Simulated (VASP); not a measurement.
# NiS: what each functional gives, and what it costs, part 6 of 10

Aim: the band gap of NiS at many levels of theory on one cell, with the cost of each. The start is a cell from a database of measured crystal structures.

VASP 6.6.1, plane waves and PAW; the level of theory is named at each step.

Still holding for the runs below: The k-mesh is coarse for a metal.

So far. Step 6 (Magnetic order: antiferromagnetic, q = (1/2, 1/2, 0)): The energy lies -85.8 meV an atom from the first pattern. The run ends antiferromagnetic with a largest moment of 1.22 μB, and the mesh shows no gap. Step 7 (The orders side by side): The session goes on in the lowest magnetic state found: antiferromagnetic. The next one lies 55.9 meV an atom higher. The search used PBEsol + U; the runs below name their own level.

**8. Bands with LDA**

This step: LDA, spin-polarised from an antiferromagnetic start; plane waves and PAW (Ni, S) (VASP 6.6.1).

System of this step: NiS. Symmetry: P6_3/mmc, No. 194, hexagonal system. The conventional cell has a = 3.430 Å, b = 3.430 Å, c = 5.340 Å, α = 90.00°, β = 90.00°, γ = 120.00°. Nearest to Ni lie 6 S at 2.39 Å and 2 Ni at 2.67 Å. S has 6 Ni at 2.39 Å nearest. Farther neighbours and most contacts between anions are not listed.

The mesh alone shows little of the dispersion and can miss band extrema, so KPOINTS_OPT adds a path through the symmetry points after the self-consistent cycle. LDA, the lowest rung, knows the local density alone.

INCAR

```
SYSTEM = NiS
PREC = Accurate
ENCUT = 400
EDIFF = 1E-06
NELM = 100
ISMEAR = 0
SIGMA = 0.02
LREAL = .FALSE.
ALGO = Normal
GGA = CA
NBANDS = 32
ISPIN = 2
MAGMOM = 1.2 -1.2 0 0
LASPH = .TRUE.
LMAXMIX = 4
LORBIT = 11
LWAVE = .FALSE.
LCHARG = .FALSE.
KPAR = 8
```

POSCAR

```
NiS
1.0
    3.4300000000      0.0000000000      0.0000000000
   -1.7150000000      2.9704671350      0.0000000000
    0.0000000000      0.0000000000      5.3400000000
Ni S
2 2
Direct
    0.0000000000      0.0000000000      0.0000000000
    0.0000000000      0.0000000000      0.5000000000
    0.3333333333      0.6666666667      0.2500000000
    0.6666666667      0.3333333333      0.7500000000
```

KPOINTS

```
Automatic mesh
0
Gamma
5 5 3
0 0 0
```

KPOINTS_OPT

```
Line mode
16
Line-mode
Reciprocal
  0.00000000   0.00000000   0.00000000 GAMMA
  0.50000000   0.00000000   0.00000000 M

  0.50000000   0.00000000   0.00000000 M
  0.33333333   0.33333333   0.00000000 K

  0.33333333   0.33333333   0.00000000 K
  0.00000000   0.00000000   0.00000000 GAMMA

  0.00000000   0.00000000   0.00000000 GAMMA
  0.00000000   0.00000000   0.50000000 A

  0.00000000   0.00000000   0.50000000 A
  0.50000000   0.00000000   0.50000000 L

  0.50000000   0.00000000   0.50000000 L
  0.33333333   0.33333333   0.50000000 H

  0.33333333   0.33333333   0.50000000 H
  0.00000000   0.00000000   0.50000000 A

  0.50000000   0.00000000   0.50000000 L
  0.50000000   0.00000000   0.00000000 M

  0.33333333   0.33333333   0.00000000 K
  0.33333333   0.33333333   0.50000000 H
```

Potentials, in the order of the species: Ni and S (PBE family, release 64).

Command:

```console
$ mpirun -np 8 vasp_std
```

What it wrote:

```text
[banner, memory and clock lines left out]
running    8 mpi-ranks, on    1 nodes
 distrk:  each k-point on    1 cores,    8 groups
 distr:  one band on    1 cores,    1 groups

 POSCAR found type information on POSCAR NiS
 POSCAR found :  2 types and       4 ions
 [... a notice as in an earlier step ...]

 [... a notice as in an earlier step ...]

 LDA part: xc-table for (Slater(with rela. corr.)+CA(PZ))
 , standard interpolation
 POSCAR, INCAR and KPOINTS ok, starting setup
 FFT: planning ... GRIDC
 FFT: planning ... GRID_SOFT
 FFT: planning ... GRID
 WAVECAR not read
 entering main loop
       N       E                     dE             d eps       ncg     rms          rms(c)
DAV:   1     0.190517905323E+03    0.19052E+03   -0.11002E+04  1304   0.951E+02
DAV:   2    -0.840206491276E+01   -0.19892E+03   -0.17952E+03  1344   0.237E+02
DAV:   3    -0.258696925770E+02   -0.17468E+02   -0.16354E+02  1568   0.753E+01
DAV:   4    -0.262877621764E+02   -0.41807E+00   -0.41617E+00  1440   0.119E+01
DAV:   5    -0.262993194978E+02   -0.11557E-01   -0.11555E-01  1768   0.198E+00    0.201E+01
DAV:   6    -0.283440629778E+02   -0.20447E+01   -0.16791E+01  1544   0.763E+01    0.237E+01
DAV:   7    -0.239600732264E+02    0.43840E+01   -0.77152E+00  1608   0.596E+01    0.618E+00
DAV:   8    -0.239864797219E+02   -0.26406E-01   -0.36518E-01  1768   0.460E+00    0.225E+00
DAV:   9    -0.239861565543E+02    0.32317E-03   -0.21225E-02  2080   0.192E+00    0.596E-01
DAV:  10    -0.239867502493E+02   -0.59370E-03   -0.35239E-03  2064   0.881E-01    0.252E-01
DAV:  11    -0.239869389605E+02   -0.18871E-03   -0.64511E-04  1976   0.300E-01    0.976E-02
DAV:  12    -0.239870475840E+02   -0.10862E-03   -0.10920E-04  2000   0.242E-01    0.750E-02
DAV:  13    -0.239870845568E+02   -0.36973E-04   -0.50030E-05  2160   0.107E-01    0.491E-02
DAV:  14    -0.239871072040E+02   -0.22647E-04   -0.16438E-05  2024   0.990E-02    0.376E-02
DAV:  15    -0.239871233445E+02   -0.16140E-04   -0.25371E-05  1656   0.132E-01    0.175E-02
DAV:  16    -0.239871280640E+02   -0.47196E-05   -0.19033E-05  2016   0.837E-02    0.504E-03
DAV:  17    -0.239871287762E+02   -0.71219E-06   -0.27085E-06  1224   0.115E-02
   1 F= -.23987129E+02 E0= -.23985178E+02  d E =-.390234E-02  mag=     0.0000
 Start KPOINTS_OPT (optional k-point list driver)
k-point batch [1-10\144]
       N       E                     dE             ncg
DAV:   1     0.355536220984E+04    0.12484E+04     1304
DAV:   2     0.147843852399E+04   -0.20769E+04     1368
DAV:   3     0.129093092034E+04   -0.18751E+03     1472
DAV:   4     0.128651134247E+04   -0.44196E+01     1512
DAV:   5     0.128639068267E+04   -0.12066E+00     1752
DAV:   6     0.128638761834E+04   -0.30643E-02     1552
DAV:   7     0.128638746960E+04   -0.14874E-03     1856
DAV:   8     0.128638746805E+04   -0.15548E-05     1144
DAV:   9     0.128638746802E+04   -0.28584E-07     1040
[...]
k-point batch [141-144\144]
       N       E                     dE             ncg
DAV:   1     0.803116486427E+04   -0.31817E+04      536
DAV:   2     0.724767448128E+04   -0.78349E+03      544
DAV:   3     0.718457122697E+04   -0.63103E+02      640
DAV:   4     0.718319367742E+04   -0.13775E+01      568
DAV:   5     0.718314954183E+04   -0.44136E-01      768
DAV:   6     0.718314868234E+04   -0.85950E-03      640
DAV:   7     0.718314865389E+04   -0.28449E-04      800
DAV:   8     0.718314865381E+04   -0.77940E-07      464
```

Elapsed: 47 s, on 8 MPI ranks of AMD EPYC 7R43, shared host; peak memory 1.3 GiB.

Parts of OUTCAR (step 8):

```text
   k-points           NKPTS =     10   k-points in BZ     NKDIM =     10   number of bands    NBANDS=     32

   NELECT =      32.0000    total number of electrons

 E-fermi :   8.3059

 spin component 1
 k-point     1 :       0.0000    0.0000    0.0000
  band No.  band energies     occupation
    ...
     12       6.7408      1.00000
     13       6.7529      1.00000
     14       6.7529      1.00000
     15       7.3405      1.00000
     16       7.8033      1.00000
     17       9.7529      0.00000
     18       9.7529      0.00000
     19      11.8952      0.00000
     20      12.4431      0.00000
     21      15.0638      0.00000
    ...

 k-point     2 :       0.2000    0.0000    0.0000
  band No.  band energies     occupation
    ...
     11       6.5715      1.00000
     12       6.6384      1.00000
     13       6.7489      1.00000
     14       6.9813      1.00000
     15       7.6959      1.00000
     16       8.4211      0.00000
     17       8.4254      0.00000
     18       9.5610      0.00000
     19      13.2057      0.00000
     20      14.0941      0.00000
    ...

  Total       -3.5370346     -3.5370346     -5.4734103      0.0000000      0.0000000      0.0000000
  in kB     -104.1573111   -104.1573111   -161.1789993      0.0000000      0.0000000      0.0000000
  external PRESSURE =    -123.1645405 kB  Pullay stress =       0.0000000 kB

 POSITION                                       TOTAL-FORCE (eV/Angst)
 -----------------------------------------------------------------------------------
      0.00000      0.00000      0.00000        -0.000000     -0.000000      0.000000
      0.00000      0.00000      2.67000        -0.000000     -0.000000      0.000000
     -0.00000      1.98031      1.33500         0.000000      0.000000     -0.000000
      1.71500      0.99016      4.00500         0.000000      0.000000      0.000000
 -----------------------------------------------------------------------------------
    total drift:                               -0.000000      0.000000      0.000000

  FREE ENERGIE OF THE ION-ELECTRON SYSTEM (eV)
  ---------------------------------------------------
  free  energy   TOTEN  =       -23.9871287762 eV

  energy  without entropy=      -23.9832264314  energy(sigma->0) =      -23.98517760

 magnetization (x)
# of ion       s       p       d       tot
------------------------------------------
    1       -0.000  -0.000   0.001   0.001
    2        0.000   0.000  -0.001  -0.001
    3        0.000   0.000   0.000   0.000
    4        0.000   0.000   0.000   0.000
--------------------------------------------------
tot          0.000   0.000   0.000   0.000

[... 7 parts as in an earlier step ...]

[... 9 further parts left out ...]
```

The moments of the start collapse, so the state is non-magnetic. The PAW data sets were made with PBE, though LDA sets exist; this is a small mismatch. At this level the cell is under a tension of 12.3 GPa, so at these settings it is away from equilibrium.

Numbers from this step:

| Quantity | Value |
| --- | --- |
| SCF cycles | 17 |
| electrons | 32 |
| bands | 32 |
| irreducible k-points | 10 |
| symmetry operations | 24 |
| free energy (TOTEN) | -23.99 eV |
| energy at zero smearing | -23.99 eV |
| Fermi energy | 8.306 eV |
| pressure | -12.32 GPa |

Both spin channels agree. The electronic bands at the labelled points (eV, zero at the Fermi level; # counts the bands kept):

| point | #11 | #12 | #13 | #14 | #15 | #16 | #17 | #18 |
| --- | --- | --- | --- | --- | --- | --- | --- | --- |
| Γ | -1.55 | -1.55 | -0.97 | -0.50 | 1.45 | 1.45 | 3.59 | 4.14 |
| 0.53 of the way | -1.55 | -1.41 | -0.72 | -0.34 | 0.44 | 1.29 | 4.79 | 5.66 |
| M | -1.74 | -1.48 | -1.30 | -0.86 | 0.52 | 1.51 | 4.49 | 4.76 |
| 0.53 of the way | -1.72 | -1.41 | -1.35 | -0.54 | 0.13 | 0.33 | 3.30 | 5.98 |
| K | -1.71 | -1.43 | -0.77 | -0.77 | -0.29 | -0.29 | 2.71 | 7.58 |
| 0.53 of the way | -1.57 | -1.35 | -0.69 | 0.26 | 0.41 | 0.42 | 5.38 | 6.10 |
| Γ | -1.55 | -1.55 | -0.97 | -0.50 | 1.45 | 1.45 | 3.59 | 4.14 |
| 0.47 of the way | -1.64 | -0.86 | -0.66 | -0.66 | 1.24 | 1.24 | 4.07 | 4.92 |
| A | -1.61 | -1.61 | 0.49 | 0.49 | 0.49 | 0.49 | 5.20 | 5.20 |
| 0.47 of the way | -1.18 | -1.18 | -0.50 | -0.50 | 0.13 | 0.13 | 4.98 | 4.98 |
| L | -1.55 | -1.55 | -0.42 | -0.42 | 0.29 | 0.29 | 3.42 | 3.42 |
| 0.47 of the way | -1.64 | -1.64 | -0.96 | -0.96 | 0.87 | 0.87 | 4.21 | 4.21 |
| H | -1.49 | -1.49 | -1.25 | -1.25 | 1.22 | 1.22 | 5.43 | 5.43 |
| 0.47 of the way | -1.20 | -1.20 | -0.92 | -0.92 | 0.31 | 0.31 | 5.41 | 5.41 |
| A | -1.61 | -1.61 | 0.49 | 0.49 | 0.49 | 0.49 | 5.20 | 5.20 |
| jump to L | -1.55 | -1.55 | -0.42 | -0.42 | 0.29 | 0.29 | 3.42 | 3.42 |
| 0.53 of the way | -1.69 | -1.38 | -1.36 | -0.59 | 0.67 | 0.86 | 3.09 | 4.67 |
| M | -1.74 | -1.48 | -1.30 | -0.86 | 0.52 | 1.51 | 4.49 | 4.76 |
| jump to K | -1.71 | -1.43 | -0.77 | -0.77 | -0.29 | -0.29 | 2.71 | 7.58 |
| 0.47 of the way | -1.64 | -1.53 | -1.05 | -1.05 | 0.39 | 0.39 | 3.62 | 6.87 |
| H | -1.49 | -1.49 | -1.25 | -1.25 | 1.22 | 1.22 | 5.43 | 5.43 |

Of the projections kept (Ni, S), the largest for each band there; the rest of the weight can lie on other orbitals:

| point | #11 | #12 | #13 | #14 | #15 | #16 | #17 | #18 |
| --- | --- | --- | --- | --- | --- | --- | --- | --- |
| Γ | Ni 1.00 | Ni 1.00 | S 0.94 | Ni 0.97 | Ni 0.61 | Ni 0.61 | Ni 0.61 | Ni 0.52 |
| M | Ni 0.98 | Ni 1.00 | Ni 1.00 | Ni 0.91 | Ni 0.84 | Ni 0.57 | Ni 0.70 | Ni 0.89 |
| K | Ni 1.00 | Ni 1.00 | Ni 0.89 | Ni 0.89 | Ni 0.84 | Ni 0.84 | Ni 1.00 | Ni 0.53 |
| Γ | Ni 1.00 | Ni 1.00 | S 0.94 | Ni 0.97 | Ni 0.61 | Ni 0.61 | Ni 0.61 | Ni 0.52 |
| A | Ni 0.86 | Ni 0.86 | Ni 0.57 | Ni 0.57 | Ni 0.57 | Ni 0.57 | Ni 0.63 | Ni 0.63 |
| L | Ni 0.98 | Ni 0.98 | Ni 0.76 | Ni 0.76 | Ni 0.73 | Ni 0.73 | Ni 0.69 | Ni 0.69 |

Spin moment in the PAW sphere by atom:

| atom | spin moment in the PAW sphere (μB) |
| --- | --- |
| Ni1 | 0.0010 |
| Ni2 | -0.0010 |
| S3 | 0.0000 |
| S4 | 0.0000 |

There is no gap at this level.

**9. Bands with PBEsol**

This step: PBEsol, spin-polarised from an antiferromagnetic start; plane waves and PAW (Ni, S) (VASP 6.6.1).

INCAR: that of step 8 with these lines changed.

```diff
@@ -9,3 +9,3 @@
 ALGO = Normal
-GGA = CA
+GGA = PS
 NBANDS = 32
```

POSCAR is that of step 8.

KPOINTS is that of step 8.

KPOINTS_OPT is that of step 8.

Command:

```console
$ mpirun -np 8 vasp_std
```

What it wrote:

```text
[... set-up lines as in an earlier step ...]
 entering main loop
       N       E                     dE             d eps       ncg     rms          rms(c)
DAV:   1     0.191447992894E+03    0.19145E+03   -0.11005E+04  1304   0.951E+02
DAV:   2    -0.705022199649E+01   -0.19850E+03   -0.17896E+03  1344   0.237E+02
DAV:   3    -0.242831679450E+02   -0.17233E+02   -0.16132E+02  1576   0.747E+01
DAV:   4    -0.246929848699E+02   -0.40982E+00   -0.40801E+00  1448   0.118E+01
DAV:   5    -0.247042700621E+02   -0.11285E-01   -0.11283E-01  1784   0.196E+00    0.204E+01
DAV:   6    -0.265981662328E+02   -0.18939E+01   -0.16551E+01  1552   0.762E+01    0.244E+01
DAV:   7    -0.223832449736E+02    0.42149E+01   -0.79140E+00  1608   0.597E+01    0.671E+00
DAV:   8    -0.224074520066E+02   -0.24207E-01   -0.38005E-01  1616   0.404E+00    0.215E+00
DAV:   9    -0.224019883636E+02    0.54636E-02   -0.17165E-02  1984   0.136E+00    0.685E-01
DAV:  10    -0.224028867281E+02   -0.89836E-03   -0.29414E-03  2008   0.551E-01    0.374E-01
DAV:  11    -0.224035726919E+02   -0.68596E-03   -0.34107E-04  2072   0.351E-01    0.375E-01
DAV:  12    -0.224057650199E+02   -0.21923E-02   -0.12957E-03  1712   0.117E+00    0.353E-01
DAV:  13    -0.224078042581E+02   -0.20392E-02   -0.73004E-03  1848   0.210E+00    0.168E-01
DAV:  14    -0.224081410270E+02   -0.33677E-03   -0.17450E-03  1944   0.585E-01    0.115E-01
DAV:  15    -0.224082556312E+02   -0.11460E-03   -0.14480E-04  1984   0.261E-01    0.636E-02
DAV:  16    -0.224083130605E+02   -0.57429E-04   -0.98852E-05  1888   0.236E-01    0.356E-02
DAV:  17    -0.224083368280E+02   -0.23768E-04   -0.60917E-05  2104   0.122E-01    0.165E-02
DAV:  18    -0.224083465515E+02   -0.97234E-05   -0.20024E-05  2112   0.991E-02    0.106E-02
DAV:  19    -0.224083496326E+02   -0.30811E-05   -0.64403E-06  1856   0.389E-02    0.483E-03
DAV:  20    -0.224083506541E+02   -0.10216E-05   -0.27986E-06   880   0.413E-02    0.265E-03
DAV:  21    -0.224083511142E+02   -0.46008E-06   -0.97251E-07   800   0.816E-03
   1 F= -.22408351E+02 E0= -.22406771E+02  d E =-.316094E-02  mag=    -0.0000
 Start KPOINTS_OPT (optional k-point list driver)
k-point batch [1-10\144]
       N       E                     dE             ncg
DAV:   1     0.360277468514E+04    0.12959E+04     1304
DAV:   2     0.153067257086E+04   -0.20721E+04     1368
DAV:   3     0.134558967498E+04   -0.18508E+03     1480
DAV:   4     0.134124188612E+04   -0.43478E+01     1528
DAV:   5     0.134112408189E+04   -0.11780E+00     1704
DAV:   6     0.134112131906E+04   -0.27628E-02     1592
DAV:   7     0.134112119321E+04   -0.12585E-03     1800
DAV:   8     0.134112119208E+04   -0.11245E-05     1192
DAV:   9     0.134112119199E+04   -0.96414E-07     1040
[...]
k-point batch [141-144\144]
       N       E                     dE             ncg
DAV:   1     0.805008639646E+04   -0.31628E+04      536
DAV:   2     0.726848766176E+04   -0.78160E+03      544
DAV:   3     0.720624180991E+04   -0.62246E+02      640
DAV:   4     0.720489164477E+04   -0.13502E+01      584
DAV:   5     0.720484827421E+04   -0.43371E-01      768
DAV:   6     0.720484741464E+04   -0.85957E-03      640
DAV:   7     0.720484740034E+04   -0.14297E-04      792
DAV:   8     0.720484740029E+04   -0.48150E-07      432
```

It took 58 s on 8 MPI ranks; peak memory 1.4 GiB; 7.5 min of CPU time.

From OUTCAR (step 9):

```text
   NELECT =      32.0000    total number of electrons

 E-fermi :   8.4948

 spin component 1
 k-point     1 :       0.0000    0.0000    0.0000
  band No.  band energies     occupation
    ...
     12       6.8974      1.00000
     13       6.9513      1.00000
     14       6.9513      1.00000
     15       7.5023      1.00000
     16       7.9804      1.00000
     17       9.9327      0.00000
     18       9.9327      0.00000
     19      12.0309      0.00000
     20      12.6519      0.00000
     21      15.1934      0.00000
    ...

 k-point     2 :       0.2000    0.0000    0.0000
  band No.  band energies     occupation
    ...
     11       6.7463      1.00000
     12       6.8338      1.00000
     13       6.9430      1.00000
     14       7.1542      1.00000
     15       7.8734      1.00000
     16       8.5802      0.00000
     17       8.6353      0.00000
     18       9.7424      0.00000
     19      13.3423      0.00000
     20      14.2956      0.00000
    ...

  Total       -2.4036115     -2.4036115     -4.1045363      0.0000000     -0.0000000      0.0000000
  in kB      -70.7806793    -70.7806793   -120.8688954      0.0000000     -0.0000000      0.0000000
  external PRESSURE =     -87.4767514 kB  Pullay stress =       0.0000000 kB

 POSITION                                       TOTAL-FORCE (eV/Angst)
 -----------------------------------------------------------------------------------
      0.00000      0.00000      0.00000         0.000000      0.000000      0.000000
      0.00000      0.00000      2.67000         0.000000      0.000000      0.000000
     -0.00000      1.98031      1.33500        -0.000000      0.000000      0.000000
      1.71500      0.99016      4.00500         0.000000      0.000000     -0.000000
 -----------------------------------------------------------------------------------
    total drift:                               -0.000000      0.000000      0.000000

  FREE ENERGIE OF THE ION-ELECTRON SYSTEM (eV)
  ---------------------------------------------------
  free  energy   TOTEN  =       -22.4083511142 eV

  energy  without entropy=      -22.4051901739  energy(sigma->0) =      -22.40677064

 magnetization (x)
# of ion       s       p       d       tot
------------------------------------------
    1       -0.001  -0.002   0.068   0.065
    2        0.001   0.002  -0.068  -0.065
    3        0.000   0.000   0.000   0.000
    4        0.000   0.000   0.000   0.000
--------------------------------------------------
tot          0.000   0.000   0.000   0.000

[... 9 parts as in an earlier step ...]

[... 8 further parts left out ...]
```

At this level the cell is under a tension of 8.7 GPa, so at these settings it is away from equilibrium.

This step gave:

| Property | Result |
| --- | --- |
| SCF cycles | 21 |
| free energy (TOTEN) | -22.41 eV |
| energy at zero smearing | -22.41 eV |
| Fermi energy | 8.495 eV |
| pressure | -8.748 GPa |

Both spin channels agree. Electronic bands along the path, in eV, zero at the Fermi level; # counts the bands kept:

| point | #11 | #12 | #13 | #14 | #15 | #16 | #17 | #18 |
| --- | --- | --- | --- | --- | --- | --- | --- | --- |
| Γ | -1.54 | -1.54 | -0.99 | -0.51 | 1.44 | 1.44 | 3.54 | 4.16 |
| 0.53 of the way | -1.55 | -1.42 | -0.73 | -0.34 | 0.43 | 1.28 | 4.73 | 5.64 |
| M | -1.74 | -1.48 | -1.31 | -0.84 | 0.52 | 1.50 | 4.44 | 4.71 |
| 0.53 of the way | -1.70 | -1.41 | -1.36 | -0.53 | 0.13 | 0.33 | 3.29 | 5.94 |
| K | -1.70 | -1.43 | -0.77 | -0.77 | -0.29 | -0.29 | 2.70 | 7.57 |
| 0.53 of the way | -1.56 | -1.36 | -0.70 | 0.25 | 0.41 | 0.41 | 5.37 | 6.07 |
| Γ | -1.54 | -1.54 | -0.99 | -0.51 | 1.44 | 1.44 | 3.54 | 4.16 |
| 0.47 of the way | -1.66 | -0.87 | -0.67 | -0.67 | 1.23 | 1.23 | 4.02 | 4.94 |
| A | -1.64 | -1.61 | 0.46 | 0.46 | 0.51 | 0.51 | 5.16 | 5.18 |
| 0.47 of the way | -1.20 | -1.16 | -0.53 | -0.47 | 0.10 | 0.15 | 4.95 | 4.96 |
| L | -1.57 | -1.53 | -0.45 | -0.39 | 0.25 | 0.33 | 3.40 | 3.40 |
| 0.47 of the way | -1.64 | -1.62 | -0.96 | -0.95 | 0.86 | 0.88 | 4.19 | 4.19 |
| H | -1.46 | -1.46 | -1.26 | -1.26 | 1.22 | 1.22 | 5.37 | 5.37 |
| 0.47 of the way | -1.23 | -1.20 | -0.93 | -0.89 | 0.30 | 0.31 | 5.39 | 5.39 |
| A | -1.64 | -1.61 | 0.46 | 0.46 | 0.51 | 0.51 | 5.16 | 5.18 |
| jump to L | -1.57 | -1.53 | -0.45 | -0.39 | 0.25 | 0.33 | 3.40 | 3.40 |
| 0.53 of the way | -1.69 | -1.38 | -1.36 | -0.58 | 0.66 | 0.85 | 3.07 | 4.63 |
| M | -1.74 | -1.48 | -1.31 | -0.84 | 0.52 | 1.50 | 4.44 | 4.71 |
| jump to K | -1.70 | -1.43 | -0.77 | -0.77 | -0.29 | -0.29 | 2.70 | 7.57 |
| 0.47 of the way | -1.62 | -1.54 | -1.04 | -1.04 | 0.39 | 0.39 | 3.61 | 6.82 |
| H | -1.46 | -1.46 | -1.26 | -1.26 | 1.22 | 1.22 | 5.37 | 5.37 |

Of the projections kept (Ni, S), the largest for each band there; the rest of the weight can lie on other orbitals:

| point | #11 | #12 | #13 | #14 | #15 | #16 | #17 | #18 |
| --- | --- | --- | --- | --- | --- | --- | --- | --- |
| Γ | Ni 1.00 | Ni 1.00 | S 0.94 | Ni 0.97 | Ni 0.62 | Ni 0.62 | Ni 0.61 | Ni 0.51 |
| M | Ni 0.98 | Ni 1.00 | Ni 1.00 | Ni 0.91 | Ni 0.84 | Ni 0.58 | Ni 0.70 | Ni 0.89 |
| K | Ni 1.00 | Ni 1.00 | Ni 0.89 | Ni 0.89 | Ni 0.84 | Ni 0.84 | Ni 1.00 | Ni 0.53 |
| Γ | Ni 1.00 | Ni 1.00 | S 0.94 | Ni 0.97 | Ni 0.62 | Ni 0.62 | Ni 0.61 | Ni 0.51 |
| A | Ni 0.86 | Ni 0.87 | Ni 0.57 | Ni 0.57 | Ni 0.58 | Ni 0.58 | Ni 0.63 | Ni 0.64 |
| L | Ni 0.98 | Ni 0.98 | Ni 0.76 | Ni 0.77 | Ni 0.73 | Ni 0.74 | Ni 0.69 | Ni 0.69 |

Spin moment in the PAW sphere by atom:

| atom | spin moment in the PAW sphere (μB) |
| --- | --- |
| Ni1 | 0.0650 |
| Ni2 | -0.0650 |
| S3 | 0.0000 |
| S4 | 0.0000 |

There is no gap at this level.

(Continued in part 7 of 10.)

[Lines on the potential files, build, host, timing and source positions are cut from VASP's logs without a mark.]

[Logs are printed without paths, hosts, clocks, repeated set-up lines and the standing remarks that a program may print on its own settings, such as how far it seeks lower states.]

[Hosts, paths, dates, database ids (printed as entryN), source tags and the programs' standing remarks are cut or masked in the printed files.]

[A measured line is paired with the nearest computed mode of its activity, which favours agreement.]

[In band tables of VASP the shares of atoms and orbitals are scaled to a sum of 1 inside the atoms' spheres.]
